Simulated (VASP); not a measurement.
# NaTiO2 (R-3m) in VASP: single point with PBEsol

Aim: the single point of NaTiO2 with PBEsol.

Everything below comes from runs of VASP 6.6.1. Logs are shortened: lines on timing, memory, paths and dates and some standing lists are left out, and cuts for length are marked.

## Step 1: The cell of the first run

It takes space group R-3m (No. 166, trigonal). The conventional cell has a = 2.952 Å, b = 2.952 Å, c = 16.440 Å, α = 90.00°, β = 90.00°, γ = 120.00°. Within 3.1 Å of Na (site symmetry -3m) lie 6 O at 2.33 Å and 6 Na at 2.95 Å. Ti (site symmetry -3m) has 6 O at 2.06 Å within 2.7 Å. Within 2.7 Å of O (site symmetry 3m) lie 3 Ti at 2.06 Å and 3 Na at 2.33 Å.

## Step 2: Single point, PBEsol

File INCAR:

```
SYSTEM = NaTiO2
ALGO = Normal ; EDIFF = 1E-6
ENCUT = 520 ; GGA = PS
ISIF = 2 ; ISMEAR = 0
LASPH = .True. ; LCHARG = .False.
LREAL = .False. ; LWAVE = .False.
NBANDS = 24 ; NELM = 80
PREC = Accurate ; SIGMA = 0.1
```

File KPOINTS:

```
k-points
0
Gamma
  18 18 18
  0 0 0
```

File POSCAR:

```
NaTiO2
1.0
    1.4760340613      0.8521886626      5.4801075161
   -1.4760340613      0.8521886626      5.4801075161
    0.0000000000     -1.7043773252      5.4801075161
Na Ti O
1 1 2
Direct
    0.0000000000      0.0000000000      0.0000000000
    0.5000000000      0.5000000000      0.5000000000
    0.7634478018      0.7634478018      0.7634478018
    0.2365521982      0.2365521982      0.2365521982
```

Potentials or basis: VASP PAW PBE potentials, release 64 (Na_pv, Ti_sv, O).

Launch:

```bash
cat potpaw_PBE.64/Na_pv/POTCAR potpaw_PBE.64/Ti_sv/POTCAR potpaw_PBE.64/O/POTCAR > POTCAR
mpirun -np 1 vasp_std > vasp.out
```

OUTCAR:

```text
SYSTEM = NaTiO2
   EDIFF = 1E-6
   ENCUT = 520
   GGA = PS
   ISIF = 2
   ISMEAR = 0
   LASPH = .True.
   LREAL = .False.
   NELM = 80
   PREC = Accurate

 ion  position               nearest neighbor table
   1  0.000  0.000  0.000-   3 2.33   4 2.33   3 2.33   3 2.33   4 2.33   4 2.33
   2  0.500  0.500  0.500-   4 2.06   3 2.06   4 2.06   4 2.06   3 2.06   3 2.06
   3  0.763  0.763  0.763-   2 2.06   2 2.06   2 2.06   1 2.33   1 2.33   1 2.33
   4  0.237  0.237  0.237-   2 2.06   2 2.06   2 2.06   1 2.33   1 2.33   1 2.33

  LATTYP: Found a trigonal (rhomboedric) cell.
 ALAT       =     5.7390313168
 COS(alpha) =     0.8677043497

  Lattice vectors:

 A1 = (   1.4760340613,   0.8521886626,   5.4801075161)
 A2 = (  -1.4760340613,   0.8521886626,   5.4801075161)
 A3 = (   0.0000000000,  -1.7043773252,   5.4801075161)

Analysis of symmetry for initial positions (statically):
=====================================================================
 Subroutine PRICEL returns:
 Original cell was already a primitive cell.

 Routine SETGRP: Setting up the symmetry group for a
 trigonal (rhombohedral) supercell.

 Subroutine GETGRP returns: Found 12 space group operations
 (whereof 12 operations were pure point group operations)
 out of a pool of 12 trial point group operations.

The static configuration has the point symmetry D_3d.

Analysis of symmetry for dynamics (positions and initial velocities):
=====================================================================
 Subroutine PRICEL returns:
 Original cell was already a primitive cell.

 Routine SETGRP: Setting up the symmetry group for a
 trigonal (rhombohedral) supercell.

 Subroutine GETGRP returns: Found 12 space group operations
 (whereof 12 operations were pure point group operations)
 out of a pool of 12 trial point group operations.

The dynamic configuration has the point symmetry D_3d.

 Subroutine INISYM returns: Found 12 space group operations
 (whereof 12 operations are pure point group operations),
 and found     1 'primitive' translations

----------------------------------------------------------------------------------------

                                     Primitive cell

  volume of cell :      41.3592

  direct lattice vectors                    reciprocal lattice vectors
     1.476034061  0.852188663  5.480107516     0.338745570  0.195574846  0.060826057
    -1.476034061  0.852188663  5.480107516    -0.338745570  0.195574846  0.060826057
     0.000000000 -1.704377325  5.480107516     0.000000000 -0.391149693  0.060826057

  length of vectors
     5.739031317  5.739031317  5.739031317     0.395850845  0.395850845  0.395850845

  position of ions in fractional coordinates (direct lattice)
     0.000000000  0.000000000  0.000000000
     0.500000000  0.500000000  0.500000000
     0.763447802  0.763447802  0.763447802
     0.236552198  0.236552198  0.236552198

  ion indices of the primitive-cell ions
   primitive index   ion index
                 1           1
                 2           2
                 3           3
                 4           4

----------------------------------------------------------------------------------------

 KPOINTS: k-points

Automatic generation of k-mesh.
 Grid dimensions read from file:
 generate k-points for:   18   18   18

 Generating k-lattice:

  Cartesian coordinates                     Fractional coordinates (reciprocal lattice)
     0.018819198  0.010865269  0.003379225     0.055555556  0.000000000  0.000000000
    -0.018819198  0.010865269  0.003379225     0.000000000  0.055555556  0.000000000
     0.000000000 -0.021730538  0.003379225     0.000000000  0.000000000  0.055555556

  Length of vectors
     0.021991714  0.021991714  0.021991714

  Shift w.r.t. Gamma in fractional coordinates (k-lattice)
     0.000000000  0.000000000  0.000000000

 Subroutine IBZKPT returns following result:
 ===========================================

 Found    580 irreducible k-points:

 Following reciprocal coordinates:
            Coordinates               Weight
  0.000000  0.000000  0.000000      1.000000
  0.055556  0.000000 -0.000000      6.000000
  0.111111  0.000000 -0.000000      6.000000
  0.166667  0.000000 -0.000000      6.000000
  0.222222 -0.000000  0.000000      6.000000
  0.277778  0.000000 -0.000000      6.000000
[... 16 lines left out ...]
 -0.277778  0.055556  0.000000     12.000000
 -0.222222  0.055556  0.000000     12.000000
 [... further k-points ...]
   k-points           NKPTS =    580   k-points in BZ     NKDIM =    580   number of bands    NBANDS=     24
   number of dos      NEDOS =    301   number of ions     NIONS =      4
   total plane-waves  NPLWV = 110592
   dimension x,y,z NGX =    48 NGY =   48 NGZ =   48
   dimension x,y,z NGXF=    96 NGYF=   96 NGZF=   96
   ions per type =               1   1   2
   NGX,Y,Z   is equivalent  to a cutoff of  13.90, 13.90, 13.90 a.u.
   NGXF,Y,Z  is equivalent  to a cutoff of  27.81, 27.81, 27.81 a.u.
 SYSTEM =  NaTiO2
   PREC   = accura    normal or accurate (medium, high low for compatibility)
   ISTART =      0    job   : 0-new  1-cont  2-samecut
   ICHARG =      2    charge: 1-file 2-atom 10-const
   ISPIN  =      1    spin polarized calculation?
   LNONCOLLINEAR =      F non collinear calculations
   LSORBIT =      F    spin-orbit coupling
   LASPH  =      T    aspherical Exc in radial PAW
   ENCUT  =  520.0 eV  38.22 Ry    6.18 a.u.  10.67 10.67 10.67*2*pi/ulx,y,z
   NELM   =     80;   NELMIN=  2; NELMDL= -5     # of ELM steps
   EDIFF  = 0.1E-05   stopping-criterion for ELM
   LREAL  =      F    real-space projection
   EDIFFG = 0.1E-04   stopping-criterion for IOM
   NSW    =      0    number of steps for IOM
   IBRION =     -1    ionic relax: 0-MD 1-quasi-New 2-CG
   NFREE  =      0    steps in history (QN), initial steepest desc. (CG)
   ISIF   =      2    stress and relaxation
   ISYM   =      2    0-nonsym 1-usesym 2-fastsym
   POTIM  = 0.5000    time-step for ionic-motion
   TEBEG  =    0.0;   TEEND  =   0.0 temperature during run
   PSTRESS=    0.0 pullay stress
   NELECT =      31.0000    total number of electrons
   NUPDOWN=      -1.0000    fix difference up-down
   EMIN   =  10.00;   EMAX   =-10.00  energy-range for DOS
   EFERMI =   0.00;   METHOD = LEGACY
   ISMEAR =     0;   SIGMA  =   0.10  broadening in eV -4-tet -1-fermi 0-gaus
   EFERMI_NEDOS =   21; number of points for ismear=-14 and -15
   IALGO  =     38    algorithm
   IMIX   =      4    mixing-type and parameters
     AMIX     =   0.40;   BMIX     =  1.00
     AMIX_MAG =   1.60;   BMIX_MAG =  1.00
  volume/ion in A,a.u.               =      10.34        69.78
  Fermi-wavevector in a.u.,A,eV,Ry     =   1.487092  2.810197 30.088513  2.211443
  Thomas-Fermi vector in A             =   2.600296
   LORBIT       =      0    0 simple, 1 ext, 2 COOP (PROOUT), +10 PAW based schemes
   GGA     = PS    functional components
   LHFCALC =     F    Hartree Fock is set to
   AEXX    =    0.0000 exact exchange contribution
   IVDW    =     0    specifies the selected vdW correction
   LEPSILON=     F    determine dielectric tensor
   LRPA    =     F    only Hartree local field effects (RPA)
 non-spin polarized calculation
 Gauss-broadening in eV      SIGMA  =   0.10
  energy-cutoff  :      520.00
  volume of cell :       41.36
 maximum number of plane-waves:      1145
 NGX is ok and might be reduce to    48
   NGX = 21   NGY = 21   NGZ = 21

 number of electron      31.0000003 magnetization

 Free energy of the ion-electron system (eV)
  ---------------------------------------------------
  ext. energy  EPLUGINS =         0.00000000
  ---------------------------------------------------
  free energy    TOTEN  =       -30.25671406 eV

  energy without entropy =      -30.24712321  energy(sigma->0) =      -30.25191863

 E-fermi :   7.5270     XC(G=0): -11.5264

 val. band max:        7.5261542522   @ k =  -0.4444   0.1667   0.0000
 cond. band min:       7.5303402029   @ k =  -0.3889   0.4444   0.3889
 fundamental gap:      0.0041859508
 Fermi energy:         7.5270010406

 k-point     1 :       0.0000    0.0000    0.0000
  band No.  band energies     occupation
      1     -50.5137      2.00000
      2     -26.9027      2.00000
      3     -26.6693      2.00000
      4     -26.6693      2.00000
      5     -16.8912      2.00000
      6     -16.7276      2.00000
[... 16 lines left out ...]
     23      15.3549      0.00000
     24      21.4422      0.00000

 k-point     2 :       0.0556    0.0000   -0.0000
  band No.  band energies     occupation
      1     -50.5113      2.00000
      2     -26.8980      2.00000
      3     -26.6885      2.00000
      4     -26.6730      2.00000
      5     -16.8877      2.00000
      6     -16.7381      2.00000
[... 16 lines left out ...]
     23      15.3963      0.00000
     24      21.2797      0.00000

 k-point     3 :       0.1111    0.0000   -0.0000
  band No.  band energies     occupation
      1     -50.5043      2.00000
      2     -26.8844      2.00000
      3     -26.7432      2.00000
      4     -26.6837      2.00000
      5     -16.8777      2.00000
      6     -16.7679      2.00000
[... 16 lines left out ...]
     23      15.5273      0.00000
     24      20.8336      0.00000
[... 514 lines left out ...]
 k-point    23 :      -0.2778    0.0556    0.0000
  band No.  band energies     occupation
      1     -50.4581      2.00000
      2     -27.0832      2.00000
      3     -26.7938      2.00000
      4     -26.7590      2.00000
      5     -16.9491      2.00000
      6     -16.8081      2.00000
[... 16 lines left out ...]
     23      16.6804      0.00000
     24      18.9215      0.00000

 k-point    24 :      -0.2222    0.0556    0.0000
  band No.  band energies     occupation
      1     -50.4719      2.00000
      2     -26.9842      2.00000
      3     -26.8203      2.00000
      4     -26.7372      2.00000
      5     -16.8971      2.00000
      6     -16.8287      2.00000
[... 16 lines left out ...]
     23      16.3695      0.00000
     24      19.3036      0.00000

 [... further k-points ...]

------------------------ aborting loop because EDIFF is reached ----------------------------------------

  FORCE on cell =-STRESS in cart. coord.  units (eV):
  Direction    XX          YY          ZZ          XY          YZ          ZX
  --------------------------------------------------------------------------------------
  -------------------------------------------------------------------------------------
  Total        0.1559096      0.1559096      0.1427806      0.0000000      0.0000000      0.0000000
  in kB        6.0396385      6.0396385      5.5310480      0.0000000      0.0000000      0.0000000
  external PRESSURE =       5.8701084 kB  Pullay stress =       0.0000000 kB

 VOLUME and BASIS-vectors are now :
 -----------------------------------------------------------------------------
  energy-cutoff  :      520.00
  volume of cell :       41.36
      direct lattice vectors                 reciprocal lattice vectors
     1.476034061  0.852188663  5.480107516     0.338745570  0.195574846  0.060826057
    -1.476034061  0.852188663  5.480107516    -0.338745570  0.195574846  0.060826057
     0.000000000 -1.704377325  5.480107516     0.000000000 -0.391149693  0.060826057

 POSITION                                       TOTAL-FORCE (eV/Angst)
 -----------------------------------------------------------------------------------
      0.00000      0.00000      0.00000         0.000000      0.000000     -0.000000
      0.00000      0.00000      8.22016         0.000000      0.000000     -0.000000
      0.00000      0.00000     12.55133         0.000000      0.000000     -0.027021
      0.00000      0.00000      3.88899         0.000000     -0.000000      0.027021
 -----------------------------------------------------------------------------------
    total drift:                                0.000000      0.000000     -0.000000

  FREE ENERGIE OF THE ION-ELECTRON SYSTEM (eV)
  ---------------------------------------------------
  free  energy   TOTEN  =       -30.2567140608 eV

  energy  without entropy=      -30.2471232085  energy(sigma->0) =      -30.25191863
```

It took 31 min on 1 thread of Intel Xeon Platinum 8259CL at 2.50GHz (Skylake/Cascade Lake), shared host; peak memory 0.74 GiB.

Results:

| Item | Value |
| --- | --- |
| Free energy | -30.2567 eV |
| Pressure | 0.6 GPa |
| Largest force | 0.027 eV/Å |
| Band gap on the k mesh | zero (an odd number of electrons rules out a gap without spin polarisation) |

Forces in eV/Å, atoms in the order of the input:
```
Na   0.000  0.000  0.000
Ti   0.000  0.000  0.000
O    0.000  0.000 -0.027
O    0.000  0.000  0.027
```

Levels at points of the mesh, in eV from the Fermi level:
```csv
k point,band 13,band 14,band 15,band 16,band 17,band 18,band 19,band 20
"(0.00, 0.00, 0.00)",-4.32,-3.66,-3.66,0.26,0.26,0.66,2.16,3.10
"(0.50, 0.00, 0.00)",-5.67,-5.01,-4.45,-0.59,1.67,1.78,3.37,3.51
"(0.50, 0.50, 0.00)",-5.68,-4.79,-4.45,-0.84,1.67,1.80,3.53,3.60
"(0.50, 0.50, 0.50)",-5.57,-3.72,-3.72,0.27,0.27,0.87,3.14,3.14
```

Caveat: the PAW data sets were made with another functional, which shifts forces and pressure a little; an odd number of electrons without spin polarisation forces a metal; a magnetic or distorted state may lie lower; semilocal functionals often make such compounds metallic where correlation or magnetic order opens a gap, which also shifts bond lengths.
